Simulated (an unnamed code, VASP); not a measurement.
## IrO2: VASP beside the unnamed code

One calculation is typed for both programs; each brings its own data sets. How far apart do they land? The structure shown is the end of the unnamed-code relaxation below.

Method: plane waves, with VASP 6.6.1 beside it; PBEsol, in the unnamed code.

### Step 1. Set-up

The structure is tetragonal, space group P4_2/mnm (No. 136). Conventional cell: a = 4.382 Å, b = 4.382 Å, c = 3.194 Å, α = 90.00°, β = 90.00°, γ = 90.00°. Nearest to Ir lie 6 O at 1.93 to 1.98 Å. O has 3 Ir at 1.93 to 1.98 Å nearest. Farther neighbours and most contacts between anions are not listed.

### Step 2. The unnamed code: relaxation, PBEsol

The unnamed code runs on its PAW soft_1 files.

This run makes the geometry at which the two programs are then compared.

File input.yaml:

```yaml
crystal:
  lattice:
    - [4.3823542, 0.0, 0.0]
    - [0.0, 4.3823542, 0.0]
    - [0.0, 0.0, 3.191476596]
  atoms:
    - { symbol: Ir, position: [0.0, 0.0, 0.0] }
    - { symbol: Ir, position: [0.5, 0.5, 0.5] }
    - { symbol: O, position: [0.3087919, 0.3087919, 0.0] }
    - { symbol: O, position: [0.1912081, 0.8087919, 0.5] }
    - { symbol: O, position: [0.6912081, 0.6912081, 0.0] }
    - { symbol: O, position: [0.8087919, 0.1912081, 0.5] }
kpoints:
  mp_grid: { grid: [10, 10, 14] }
scf:
  occupations: { method: fermi_dirac, width: 0.05 }
hamiltonian:
  xc: pbesol
  pseudopotentials: { kind: paw, paw: { folder: soft_1 }, xc_functional: pbe }
basis:
  ecutwfc: 600
output:
  forces: true
  stress: true
  write_density: true
  write_potential: true
  elf: true
  volumetric_format: npy
relax:
  f_tol: 0.005
  max_steps: 70
  cell: { stress_tol: 0.02, p_target: 0, fix: [a, b, alpha, beta, gamma] }
```

Run with:

```sh
$ dft run input.yaml --threads 4 --pin off --max-ram 10240MiB --backend cpu --events-out ev --progress --plain --runs-dir out
```

Numbers of over 12 decimals in the logs are rounded to 6 here.

What it wrote:

```text
Engine: dft, aarch64-unknown-linux-gnu
Pseudopotentials: kind: paw
Pseudopotential: Ir, paw, valence charge 17, recommended cutoff 420 eV (normal), soft_1/Ir.paw
Pseudopotential: O, paw, valence charge 6, recommended cutoff 420 eV (normal), soft_1/O.paw
Functional definition: PBEsol
  exchange = pbesol_x
  correlation = pbesol_c
Crystal: 6 atoms, lattice volume = 61.292 Å³
Basis set: ecut = 600 eV, 2069 PW (Γ), exchange–correlation on 72×72×54 points (8 copies of the dense FFT grid, shifted against one another)
Bands: 35, of which v1, the nominal top of the filled ones, is band 29 counted from 1 (28 counted from 0)
Symmetry: 16 space group operations
Space group: P42/mnm (ITA 136), of the structure as read, at distance tolerance 3.9e-5 Å
k-points: 168 of 1400
Non-local potential: Ir, projectors of the file, l = 0: 3, l = 1: 2, l = 2: 2, l = 3: 1
Non-local potential: O, projectors of the file, l = 0: 2, l = 1: 2, l = 2: 1
PAW form: soft (Blöchl's): semilocal exchange-correlation on the pseudo side does not see the compensation charge
PAW frozen core: Ir, regenerated for the run's functional, and the local potential with it (the file was generated under x = pbe(κ = 0.804, μ = 0.219515), c = pbe(β = 0.066725))
PAW frozen core: O, regenerated for the run's functional, and the local potential with it (the file was generated under x = pbe(κ = 0.804, μ = 0.219515), c = pbe(β = 0.066725))
PAW one-centre angular grid: Ir, 590 points (default); XC on 64 Gauss nodes
PAW one-centre angular grid: O, 110 points (default); XC on 64 Gauss nodes
Initial density: superposition of atomic densities (chi_scale 0.1, normalization cell, long waves kept (reshape's long-wave potential 0.00 eV rms))
Initial wavefunctions: pseudopotential atomic-orbital guess
Functional: x = pbesol(κ = 0.804, μ = 0.123457), c = pbesol(β = 0.046)
SCF iter   1: F=—  HF=-25839.532840 eV  |F-HF|=—  |Δ(HF+E_count)|=         —  Δρ=9.29e-2  dr2=1.92e0  ethr=3.10e-3  ⟨swp⟩=6.0  Hψ=22308  notcnv=0
preconditioner: auto → Kerker (q_TF=auto, 2.703 Å⁻¹)  [metal: Δε(μ)=0.006 eV  Ē_g=11.266 eV  σ=0.050 eV  W_gap=0.03  n_scr=18 (ndim 8)  ℏωp=30.7 eV  f_vac=0.000  D(μ)=3.06/eV (n_scr^D=30)]
SCF iter   2: F=—  HF=-25839.332832 eV  |F-HF|=—  |Δ(HF+E_count)|=   2.00e-1  Δρ=5.03e-2  dr2=5.80e-1  ethr=3.10e-3  ⟨swp⟩=2.0  Hψ=7960  notcnv=0  defer=100
SCF iter   3: F=—  HF=-25839.270314 eV  |F-HF|=—  |Δ(HF+E_count)|=   6.25e-2  Δρ=5.77e-3  dr2=1.97e-2  ethr=1.00e-3  ⟨swp⟩=2.4  Hψ=8785  notcnv=0  defer=126
SCF iter   4: F=—  HF=-25839.273986 eV  |F-HF|=—  |Δ(HF+E_count)|=   3.67e-3  Δρ=1.71e-3  dr2=2.75e-3  ethr=3.40e-5  ⟨swp⟩=1.9  Hψ=9000  notcnv=0  defer=129
SCF iter   5: F=—  HF=-25839.274523 eV  |F-HF|=—  |Δ(HF+E_count)|=   5.37e-4  Δρ=5.01e-4  dr2=1.68e-4  ethr=4.75e-6  ⟨swp⟩=2.0  Hψ=8098  notcnv=0  defer=129
SCF iter   6: F=—  HF=-25839.274582 eV  |F-HF|=—  |Δ(HF+E_count)|=   5.91e-5  Δρ=1.48e-4  dr2=1.60e-5  ethr=2.89e-7  ⟨swp⟩=2.1  Hψ=8327  notcnv=0  defer=129
SCF iter   7: F=—  HF=-25839.274654 eV  |F-HF|=—  |Δ(HF+E_count)|=   7.15e-5  Δρ=3.42e-5  dr2=6.72e-7  ethr=2.76e-8  ⟨swp⟩=2.3  Hψ=8622  notcnv=0  defer=129
SCF iter   8: F=-25839.274654 eV  HF=-25839.274654 eV  |F-HF|=1.12e-8  |Δ(HF+E_count)|=   3.41e-7  Δρ=7.06e-6  dr2=1.81e-8  ethr=1.72e-10  ⟨swp⟩=8.9  Hψ=38436  notcnv=0
SCF 1 converged in 8 iterations: F = -25839.274654 eV  dr2 = 1.81e-8
  greatest PAW one-centre occupation: 1.000 electrons in one spin orbital (limit 2), on the Ir atom at site 1 (counted from 0), in its partial waves of l = 0
relax step   1: F+E_penalty+E_count = -25839.27465401 eV  Δ(F+E_penalty+E_count) = +0.000e0 eV  max|allowed force component| = 3.812e-1 eV/Å  Δτ_max = 0.0000 Å  P = +7.328 GPa  Ω = 61.292 Å³  fix = [a, b, alpha, beta, gamma]  reactions: a +11.965, b +11.965 GPa  (8 SCF iters, dr2 threshold 1.00e-7 eV, accepted)
[...]
relax step   3: F+E_penalty+E_count = -25839.28992028 eV  Δ(F+E_penalty+E_count) = -1.018e-3 eV  max|allowed force component| = 2.469e-3 eV/Å  Δτ_max = 0.0029 Å  P = +7.104 GPa  Ω = 61.312 Å³  energy of the carried Pulay correction = -3.451e-6 eV  fix = [a, b, alpha, beta, gamma]  reactions: a +10.502, b +10.502 GPa  (3 SCF iters, dr2 threshold 6.00e-7 eV, accepted)
[...]
relax step   4: F+E_penalty+E_count = -25839.28993790 eV  Δ(F+E_penalty+E_count) = -1.762e-5 eV  max|allowed force component| = 6.463e-4 eV/Å  Δτ_max = 0.0001 Å  P = +6.930 GPa  Ω = 61.339 Å³  energy of the carried Pulay correction = -8.040e-6 eV  fix = [a, b, alpha, beta, gamma]  reactions: a +10.408, b +10.408 GPa  (3 SCF iters, dr2 threshold 2.36e-7 eV, accepted)
[...]
relax step   5: F+E_penalty+E_count = -25839.28993863 eV  Δ(F+E_penalty+E_count) = -7.268e-7 eV  max|allowed force component| = 1.010e-5 eV/Å  Δτ_max = 0.0000 Å  P = +6.946 GPa  Ω = 61.336 Å³  energy of the carried Pulay correction = -7.617e-6 eV  fix = [a, b, alpha, beta, gamma]  reactions: a +10.419, b +10.419 GPa  (3 SCF iters, dr2 threshold 1.57e-9 eV, accepted)
[...]
relax step   6: F+E_penalty+E_count = -25839.28994640 eV  Δ(F+E_penalty+E_count) = -7.773e-6 eV  max|allowed force component| = 9.035e-6 eV/Å  Δτ_max = 0.0000 Å  P = +6.945 GPa  Ω = 61.336 Å³  fix = [a, b, alpha, beta, gamma]  reactions: a +10.417, b +10.417 GPa  stress off target by 1.16e-3 GPa on what of the cell is left free  SCF on the basis re-selected at this cell (its energy is not comparable with the rows above)  (5 SCF iters)
basis re-selected at this cell: Δ(F+E_penalty+E_count) = -7.773e-6 eV, ΔP = -0.000 GPa vs the last step (what re-selecting the basis moved, of the pressure what is left beyond the Pulay correction that the steps carried, after the strain that the cell walked since its last selection, with what the two solves' SCF thresholds leave and, on support functions, any second-order correction that the steps lacked; it is no m [...]
SCF converged after 5 iterations
Free energy (F): -25839.289946 eV
Harris-Foulkes:  -25839.289946 eV  (|F-HF|=0.00e0)
Internal energy: -25839.267368 eV  (E = F + TS)
E sigma→0 (E₀):  -25839.278657 eV
Entropy (-TS):   -0.022578 eV (-3.763 meV/atom)
Fermi energy:    15.296333 eV
--- Per-component energies (eV) ---
  E_band       = -423.442154
  E_kinetic    = 1750.094091
  E_local      = -4364.842573  (includes V_loc(G=0)·N_el)
  E_nonlocal   = 600.147274
  E_hartree    = 1599.162209
  E_xc         = -736.351153
  E_vxc        = -869.847349  (∫ρ·V_xc dr)
  E_paw        = -18887.210546  (= ΣΔE_a)
  E_vpaw       = -737.319236  (= ΣTr[D̂ρ^β])
  E_aug_tail   = 0.001117  (compensation charges beyond the density's cutoff)
  E_ewald      = -5800.939635
  E_core_change = 0.671848  (= ΣΔE_core)
  E_smearing   = -0.022578  (= −TS)
  E_closure    = -0.000000  (closes the sum)
  Σ components = -25839.289946   (vs F -25839.289946, Δ=0.00e0)
--- Forces (eV/Å), atoms counted from 1 ---
  atom   1  Ir    -0.00000000    -0.00000000     0.00000000
  atom   2  Ir     0.00000000    -0.00000000     0.00000000
  atom   3  O      0.00000904     0.00000904     0.00000000
  atom   4  O     -0.00000904     0.00000904     0.00000000
  atom   5  O     -0.00000904    -0.00000904    -0.00000000
  atom   6  O      0.00000904    -0.00000904    -0.00000000
  max |Σ_I F_I| component: 6.94e-18 eV/Å
--- Stress (GPa, compression-positive) ---
       10.417009       0.000000      -0.000000
        0.000000      10.417009      -0.000000
       -0.000000      -0.000000       0.001164
  P = ⅓ Tr σ = 6.9451 GPa (69.451 kbar)
--- Band table (eV; the first three rows and the last of 168) ---
  k-point 0: bands = [... 25 lower, 12.6724, 12.6724, 13.0309, 13.1483, 16.3201, 16.6430, 19.7055, 19.7055, ... 2 higher]
  k-point 1: bands = [... 25 lower, 13.0693, 13.1104, 13.1104, 13.1980, 16.4408, 16.5890, 19.5341, 19.5341, ... 2 higher]
  k-point 2: bands = [... 25 lower, 13.2136, 13.2704, 13.7041, 13.7041, 16.4312, 16.7699, 19.1204, 19.1204, ... 2 higher]
  k-point 167: bands = [... 25 lower, 13.1548, 14.0308, 14.0308, 14.8064, 14.8064, 17.3428, 17.3428, 18.7920, ... 2 higher]
--- Relaxed structure (5 steps of the walk, 5 accepted, 1 SCFs on fresh bases) ---
  F+E_penalty+E_count = -25839.28994640 eV   max|allowed force component| = 9.035e-6 eV/Å   (the final SCF, on the basis selected at the relaxed cell)
  cell:  # Å, volume = 61.3364 Å³
    - [4.3823542, 0, 0]
    - [0, 4.3823542, 0]
    - [0, 0, 3.193769]
  atoms:
    - { symbol: Ir, position: [0, 0, 0] }
    - { symbol: Ir, position: [0.500000, 0.500000, 0.5] }
    - { symbol: O, position: [0.311129, 0.311129, 0] }
    - { symbol: O, position: [0.188871, 0.811129, 0.5] }
    - { symbol: O, position: [0.688871, 0.688871, 0] }
    - { symbol: O, position: [0.811129, 0.188871, 0.5] }
```

Elapsed: 81 s, on 4 threads of Arm Neoverse N1, shared host; peak memory 0.73 GiB.

### Step 3. VASP: single point, PBEsol

The same cell, functional, mesh and smearing now go to VASP, with its own data sets.

Lines of VASP's logs that name or quote its potential files are left out.

File INCAR:

```
ALGO = Normal
EDIFF = 1E-6
ENCUT = 520
GGA = PS
ISIF = 2
ISMEAR = -1
LASPH = True
LCHARG = False
LREAL = False
LWAVE = False
NBANDS = 30
NELM = 100
PREC = Accurate
SIGMA = 0.05
```

File POSCAR:

```
IrO2
1.0
    4.3823542000      0.0000000000      0.0000000000
    0.0000000000      4.3823542000      0.0000000000
    0.0000000000      0.0000000000      3.1937694738
Ir O
2 4
Direct
    0.0000000000      0.0000000000      0.0000000000
    0.5000000000      0.5000000000      0.5000000000
    0.3111286827      0.3111286827      0.0000000000
    0.1888713173      0.8111286827      0.5000000000
    0.6888713173      0.6888713173      0.0000000000
    0.8111286827      0.1888713173      0.5000000000
```

File KPOINTS:

```
k-points
0
Gamma
  10 10 14
```

Potentials, in the order of the species: Ir and O (PBE family, release 64).

Run with:

```sh
$ mpirun -np 1 vasp_std > vasp.out
```

What it wrote:

```text
[banner, memory and clock lines left out]
POSCAR found type information on POSCAR IrO
 POSCAR found :  2 types and       6 ions
|                                                                             |
|                                                                             |
|     You enforced a specific xc type in the INCAR file but a different       |
|     [... a line on the potential file left out ...]
|     I HOPE YOU KNOW WHAT YOU ARE DOING!                                     |
|                                                                             |

 LDA part: xc-table for (Slater+PW92), standard interpolation
 POSCAR, INCAR and KPOINTS ok, starting setup
 FFT: planning ... GRIDC
 FFT: planning ... GRID_SOFT
 FFT: planning ... GRID
 WAVECAR not read
 entering main loop
N       E                     dE             d eps       ncg     rms          rms(c)
DAV:   1     0.440355863353E+03    0.44036E+03   -0.21163E+04 10088   0.140E+03
DAV:   2    -0.115355422355E+02   -0.45189E+03   -0.42713E+03 10290   0.403E+02
DAV:   3    -0.515835668505E+02   -0.40048E+02   -0.38590E+02 12258   0.133E+02
DAV:   4    -0.527171101033E+02   -0.11335E+01   -0.11282E+01 11940   0.239E+01
DAV:   5    -0.527415190136E+02   -0.24409E-01   -0.24391E-01 12404   0.324E+00    0.525E+01
DAV:   6    -0.460707573718E+02    0.66708E+01   -0.24572E+01 15354   0.505E+01    0.223E+01
DAV:   7    -0.455870557455E+02    0.48370E+00   -0.33198E+00 15420   0.232E+01    0.156E+01
DAV:   8    -0.454592583361E+02    0.12780E+00   -0.40198E-01 15532   0.719E+00    0.693E-01
DAV:   9    -0.454551475868E+02    0.41107E-02   -0.28052E-02 11040   0.111E+00    0.334E-01
DAV:  10    -0.454539280169E+02    0.12196E-02   -0.79370E-03 12236   0.856E-01    0.299E-01
DAV:  11    -0.454538165638E+02    0.11145E-03   -0.47649E-04 15122   0.241E-01    0.801E-02
DAV:  12    -0.454538136181E+02    0.29458E-05   -0.39254E-05 11226   0.466E-02    0.981E-03
DAV:  13    -0.454538135371E+02    0.80943E-07   -0.29634E-06 10606   0.134E-02
   1 F= -.45453814E+02 E0= -.45442462E+02  d E =-.227038E-01
```

[end of part 1 of 2]

[Lines on the potential files, build, host, timing and source positions are cut from VASP's logs without a mark.]

[Logs are printed without paths, hosts, clocks, repeated set-up lines and the standing remarks that a program may print on its own settings, such as how far it seeks lower states.]

[Hosts, paths, dates, database ids (printed as entryN), source tags and the programs' standing remarks are cut or masked in the printed files.]

[VASP runs that did not converge can be left out without a line of their own.]
